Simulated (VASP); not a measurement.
# B2O3 (Cmc2_1) in VASP: single point with PBEsol

Aim: the single point of B2O3 with PBEsol.

Everything below comes from runs of VASP 6.6.1. Logs are shortened: lines on timing, memory, paths and dates and some standing lists are left out, and cuts for length are marked.

## Step 1: The cell of the first run

Symmetry: Cmc2_1, No. 36, orthorhombic system. The conventional cell has a = 7.824 Å, b = 4.624 Å, c = 4.134 Å, α = 90.00°, β = 90.00°, γ = 90.00°. Within 1.8 Å of B (site symmetry 1) lie 4 O at 1.38 to 1.51 Å. O (site symmetry m) has 2 B at 1.38 Å within 1.8 Å. Within 2.0 Å of O (site symmetry 1) lie 3 B at 1.50 to 1.51 Å.

## Step 2: Single point, PBEsol

The input, INCAR:

```
PREC = Accurate ; ENCUT = 600
EDIFF = 1E-6 ; ISMEAR = 0
SIGMA = 0.02 ; LREAL = F
LASPH = T ; NELM = 120
ALGO = Normal ; ISIF = 2
LWAVE = F ; LCHARG = T
GGA = PS ; LELF = T
LVHAR = T ; NBANDS = 35
GGA_COMPAT = F
```

The input, KPOINTS:

```
regular mesh
0
Gamma
  4 4 4
```

The input, POSCAR:

```
B2O3
1.0
    3.9122405246     -2.3119350939      0.0000000000
    3.9122405246      2.3119350939      0.0000000000
    0.0000000000      0.0000000000      4.1339677571
B O
4 6
Direct
    0.0062849069      0.3239279734      0.5676933272
    0.9937150931      0.6760720266      0.0676933272
    0.3239279734      0.0062849069      0.0676933272
    0.6760720266      0.9937150931      0.5676933272
    0.7551419508      0.2448580492      0.5000017750
    0.2448580492      0.7551419508      0.0000017750
    0.9209379448      0.6603179704      0.4186067803
    0.0790620552      0.3396820296      0.9186067803
    0.6603179704      0.9209379448      0.9186067803
    0.3396820296      0.0790620552      0.4186067803
```

Potentials or basis: VASP PAW PBE potentials, release 64 (B, O).

Launch:

```
$ cat potpaw_PBE.64/B/POTCAR potpaw_PBE.64/O/POTCAR > POTCAR
$ mpirun -np 1 vasp_std > vasp.out
```

OUTCAR:

```text
PREC = Accurate
   ENCUT = 600
   EDIFF = 1E-6
   ISMEAR = 0
   LREAL = F
   LASPH = T
   NELM = 120
   ISIF = 2
   GGA = PS

 ion  position               nearest neighbor table
   1  0.006  0.324  0.568-   5 1.38   8 1.50  10 1.51   7 1.51
   2  0.994  0.676  0.068-   6 1.38   7 1.50   9 1.51   8 1.51
   3  0.324  0.006  0.068-   6 1.38  10 1.50   8 1.51   9 1.51
   4  0.676  0.994  0.568-   5 1.38   9 1.50   7 1.51  10 1.51
   5  0.755  0.245  0.500-   1 1.38   4 1.38
   6  0.245  0.755  0.000-   2 1.38   3 1.38
   7  0.921  0.660  0.419-   2 1.50   4 1.51   1 1.51
   8  0.079  0.340  0.919-   1 1.50   3 1.51   2 1.51
   9  0.660  0.921  0.919-   4 1.50   2 1.51   3 1.51
  10  0.340  0.079  0.419-   3 1.50   1 1.51   4 1.51

  LATTYP: Found a base centered orthorhombic cell.
 ALAT       =     4.6238701878
 B/A-ratio  =     1.6921930615
 C/A-ratio  =     0.8940492681

  Lattice vectors:

 A1 = (  -3.9122405246,  -2.3119350939,   0.0000000000)
 A2 = (   3.9122405246,  -2.3119350939,   0.0000000000)
 A3 = (   0.0000000000,   0.0000000000,   4.1339677571)

Analysis of symmetry for initial positions (statically):
=====================================================================
 Subroutine PRICEL returns:
 Original cell was already a primitive cell.

 Routine SETGRP: Setting up the symmetry group for a
 base centered orthorhombic supercell.

 Subroutine GETGRP returns: Found  4 space group operations
 (whereof  2 operations were pure point group operations)
 out of a pool of  8 trial point group operations.

The static configuration has the point symmetry C_1h.
 The point group associated with its full space group is C_2v.

Analysis of symmetry for dynamics (positions and initial velocities):
=====================================================================
 Subroutine PRICEL returns:
 Original cell was already a primitive cell.

 Routine SETGRP: Setting up the symmetry group for a
 base centered orthorhombic supercell.

 Subroutine GETGRP returns: Found  4 space group operations
 (whereof  2 operations were pure point group operations)
 out of a pool of  8 trial point group operations.

The dynamic configuration has the point symmetry C_1h.
 The point group associated with its full space group is C_2v.

 Subroutine INISYM returns: Found  4 space group operations
 (whereof  2 operations are pure point group operations),
 and found     1 'primitive' translations

----------------------------------------------------------------------------------------

                                     Primitive cell

  volume of cell :      74.7822

  direct lattice vectors                    reciprocal lattice vectors
     3.912240525 -2.311935094  0.000000000     0.127804003 -0.216269047  0.000000000
     3.912240525  2.311935094  0.000000000     0.127804003  0.216269047  0.000000000
     0.000000000  0.000000000  4.133967757     0.000000000  0.000000000  0.241898355

  length of vectors
     4.544300804  4.544300804  4.133967757     0.251209403  0.251209403  0.241898355

  position of ions in fractional coordinates (direct lattice)
     0.006284907  0.323927973  0.567693327
     0.993715093  0.676072027  0.067693327
     0.323927973  0.006284907  0.067693327
     0.676072027  0.993715093  0.567693327
     0.755141951  0.244858049  0.500001775
     0.244858049  0.755141951  0.000001775
     0.920937945  0.660317970  0.418606780
     0.079062055  0.339682030  0.918606780
     0.660317970  0.920937945  0.918606780
     0.339682030  0.079062055  0.418606780

  ion indices of the primitive-cell ions
   primitive index   ion index
                 1           1
                 2           2
                 3           3
                 4           4
                 5           5
                 6           6
                 7           7
                 8           8
                 9           9
                10          10

----------------------------------------------------------------------------------------

 KPOINTS: regular mesh

Automatic generation of k-mesh.
 Grid dimensions read from file:
 generate k-points for:    4    4    4

 Generating k-lattice:

  Cartesian coordinates                     Fractional coordinates (reciprocal lattice)
     0.031951001 -0.054067262  0.000000000     0.250000000  0.000000000  0.000000000
     0.031951001  0.054067262  0.000000000     0.000000000  0.250000000  0.000000000
     0.000000000  0.000000000  0.060474589     0.000000000  0.000000000  0.250000000

  Length of vectors
     0.062802351  0.062802351  0.060474589

  Shift w.r.t. Gamma in fractional coordinates (k-lattice)
     0.000000000  0.000000000  0.000000000

 Subroutine IBZKPT returns following result:
 ===========================================

 Found     21 irreducible k-points:

 Following reciprocal coordinates:
            Coordinates               Weight
  0.000000  0.000000  0.000000      1.000000
  0.250000  0.000000  0.000000      4.000000
  0.500000  0.000000  0.000000      2.000000
  0.250000  0.250000  0.000000      2.000000
  0.500000  0.250000  0.000000      4.000000
 -0.250000  0.250000  0.000000      2.000000
[... 13 lines left out ...]
 -0.250000  0.250000  0.500000      2.000000
  0.500000  0.500000  0.500000      1.000000
   k-points           NKPTS =     21   k-points in BZ     NKDIM =     21   number of bands    NBANDS=     35
   number of dos      NEDOS =    301   number of ions     NIONS =     10
   total plane-waves  NPLWV =  46656
   dimension x,y,z NGX =    36 NGY =   36 NGZ =   36
   dimension x,y,z NGXF=    72 NGYF=   72 NGZF=   72
   ions per type =               4   6
   NGX,Y,Z   is equivalent  to a cutoff of  13.17, 13.17, 14.48 a.u.
   NGXF,Y,Z  is equivalent  to a cutoff of  26.34, 26.34, 28.95 a.u.
 SYSTEM =  unknown system
   PREC   = accura    normal or accurate (medium, high low for compatibility)
   ISTART =      0    job   : 0-new  1-cont  2-samecut
   ICHARG =      2    charge: 1-file 2-atom 10-const
   ISPIN  =      1    spin polarized calculation?
   LNONCOLLINEAR =      F non collinear calculations
   LSORBIT =      F    spin-orbit coupling
   LASPH  =      T    aspherical Exc in radial PAW
   ENCUT  =  600.0 eV  44.10 Ry    6.64 a.u.   9.08  9.08  8.26*2*pi/ulx,y,z
   NELM   =    120;   NELMIN=  2; NELMDL= -5     # of ELM steps
   EDIFF  = 0.1E-05   stopping-criterion for ELM
   LREAL  =      F    real-space projection
   EDIFFG = 0.1E-04   stopping-criterion for IOM
   NSW    =      0    number of steps for IOM
   IBRION =     -1    ionic relax: 0-MD 1-quasi-New 2-CG
   NFREE  =      0    steps in history (QN), initial steepest desc. (CG)
   ISIF   =      2    stress and relaxation
   ISYM   =      2    0-nonsym 1-usesym 2-fastsym
   POTIM  = 0.5000    time-step for ionic-motion
   TEBEG  =    0.0;   TEEND  =   0.0 temperature during run
   PSTRESS=    0.0 pullay stress
   NELECT =      48.0000    total number of electrons
   NUPDOWN=      -1.0000    fix difference up-down
   EMIN   =  10.00;   EMAX   =-10.00  energy-range for DOS
   EFERMI =   0.00;   METHOD = LEGACY
   ISMEAR =     0;   SIGMA  =   0.02  broadening in eV -4-tet -1-fermi 0-gaus
   EFERMI_NEDOS =   21; number of points for ismear=-14 and -15
   IALGO  =     38    algorithm
   IMIX   =      4    mixing-type and parameters
     AMIX     =   0.40;   BMIX     =  1.00
     AMIX_MAG =   1.60;   BMIX_MAG =  1.00
  volume/ion in A,a.u.               =       7.48        50.47
  Fermi-wavevector in a.u.,A,eV,Ry     =   1.412177  2.668628 27.133338  1.994244
  Thomas-Fermi vector in A             =   2.533953
   LORBIT       =      0    0 simple, 1 ext, 2 COOP (PROOUT), +10 PAW based schemes
   GGA     = PS    functional components
   LHFCALC =     F    Hartree Fock is set to
   AEXX    =    0.0000 exact exchange contribution
   IVDW    =     0    specifies the selected vdW correction
   LEPSILON=     F    determine dielectric tensor
   LRPA    =     F    only Hartree local field effects (RPA)
 non-spin polarized calculation
 Gauss-broadening in eV      SIGMA  =   0.02
  energy-cutoff  :      600.00
  volume of cell :       74.78
 maximum number of plane-waves:      2532
   NGX = 19   NGY = 19   NGZ = 17

 number of electron      47.9999999 magnetization

 Free energy of the ion-electron system (eV)
  ---------------------------------------------------
  ext. energy  EPLUGINS =         0.00000000
  ---------------------------------------------------
  free energy    TOTEN  =       -83.93326209 eV

  energy without entropy =      -83.93326209  energy(sigma->0) =      -83.93326209

 E-fermi :   2.7811     XC(G=0): -11.3724

 val. band max:        2.6860303915   @ k =   0.0000   0.0000   0.5000
 cond. band min:      11.1723435200   @ k =   0.0000   0.0000   0.0000
 fundamental gap:      8.4863131285
 Fermi energy:         2.7811309495

 k-point     1 :       0.0000    0.0000    0.0000
  band No.  band energies     occupation
      1     -19.3220      2.00000
      2     -16.3423      2.00000
      3     -16.2281      2.00000
      4     -16.0025      2.00000
      5     -15.1061      2.00000
      6     -14.9926      2.00000
[... 27 lines left out ...]
     34      15.9598      0.00000
     35      16.5785      0.00000

 k-point     2 :       0.2500    0.0000    0.0000
  band No.  band energies     occupation
      1     -19.0390      2.00000
      2     -17.1183      2.00000
      3     -16.1648      2.00000
      4     -15.6540      2.00000
      5     -15.1868      2.00000
      6     -15.0676      2.00000
[... 27 lines left out ...]
     34      16.1604      0.00000
     35      16.6292      0.00000
[... 682 lines left out ...]
     34      16.3138      0.00000
     35      17.2978      0.00000

 k-point    21 :       0.5000    0.5000    0.5000
  band No.  band energies     occupation
      1     -17.7600      2.00000
      2     -17.7600      2.00000
      3     -16.3155      2.00000
      4     -16.3155      2.00000
      5     -15.4644      2.00000
      6     -15.4644      2.00000
[... 27 lines left out ...]
     34      16.1896      0.00000
     35      16.3493      0.00000

------------------------ aborting loop because EDIFF is reached ----------------------------------------

  FORCE on cell =-STRESS in cart. coord.  units (eV):
  Direction    XX          YY          ZZ          XY          YZ          ZX
  --------------------------------------------------------------------------------------
  -------------------------------------------------------------------------------------
  Total        0.3686714      0.0814057      0.1630559      0.0000000      0.0000000      0.0000000
  in kB        7.8986295      1.7440826      3.4934040      0.0000000      0.0000000      0.0000000
  external PRESSURE =       4.3787054 kB  Pullay stress =       0.0000000 kB

 VOLUME and BASIS-vectors are now :
 -----------------------------------------------------------------------------
  energy-cutoff  :      600.00
  volume of cell :       74.78
      direct lattice vectors                 reciprocal lattice vectors
     3.912240525 -2.311935094  0.000000000     0.127804003 -0.216269047  0.000000000
     3.912240525  2.311935094  0.000000000     0.127804003  0.216269047  0.000000000
     0.000000000  0.000000000  4.133967757     0.000000000  0.000000000  0.241898355

 POSITION                                       TOTAL-FORCE (eV/Angst)
 -----------------------------------------------------------------------------------
      1.29187      0.73437      2.34683         0.034994      0.015563     -0.005116
      6.53261     -0.73437      0.27984        -0.034994     -0.015563     -0.005116
      1.29187     -0.73437      0.27984         0.034994     -0.015563     -0.005116
      6.53261      0.73437      2.34683        -0.034994      0.015563     -0.005116
      3.91224     -1.17974      2.06699         0.000000      0.010739     -0.012089
      3.91224      1.17974      0.00001         0.000000     -0.010739     -0.012089
      6.18625     -0.60254      1.73051        -0.005069      0.001278      0.011161
      1.63823      0.60254      3.79749         0.005069     -0.001278      0.011161
      6.18625      0.60254      3.79749        -0.005069     -0.001278      0.011161
      1.63823     -0.60254      1.73051         0.005069      0.001278      0.011161
 -----------------------------------------------------------------------------------
    total drift:                               -0.000001     -0.000000     -0.000321

  FREE ENERGIE OF THE ION-ELECTRON SYSTEM (eV)
  ---------------------------------------------------
  free  energy   TOTEN  =       -83.9332620949 eV

  energy  without entropy=      -83.9332620949  energy(sigma->0) =      -83.93326209
```

Run time: 44 s. Hardware: 1 thread of Intel Xeon 8481C, shared host; peak memory 0.22 GiB.

What came out:

```
Free energy            : -83.9333 eV
Pressure               : 0.4 GPa
Largest force          : 0.039 eV/Å
Band gap on the k mesh : 8.49 eV (least direct gap 8.72 eV)
```

Forces on the atoms (eV/Å):
```
B    0.035  0.016 -0.005
B   -0.035 -0.016 -0.005
B    0.035 -0.016 -0.005
B   -0.035  0.016 -0.005
O    0.000  0.011 -0.012
O    0.000 -0.011 -0.012
O   -0.005  0.001  0.011
O    0.005 -0.001  0.011
O   -0.005 -0.001  0.011
O    0.005  0.001  0.011
```

Stress tensor (GPa, compression positive):
```
0.79 0.00 0.00
0.00 0.17 0.00
0.00 0.00 0.35
```

Caveat: the PAW data sets were made with another functional, which shifts forces and pressure a little. A k mesh can miss the band edges.
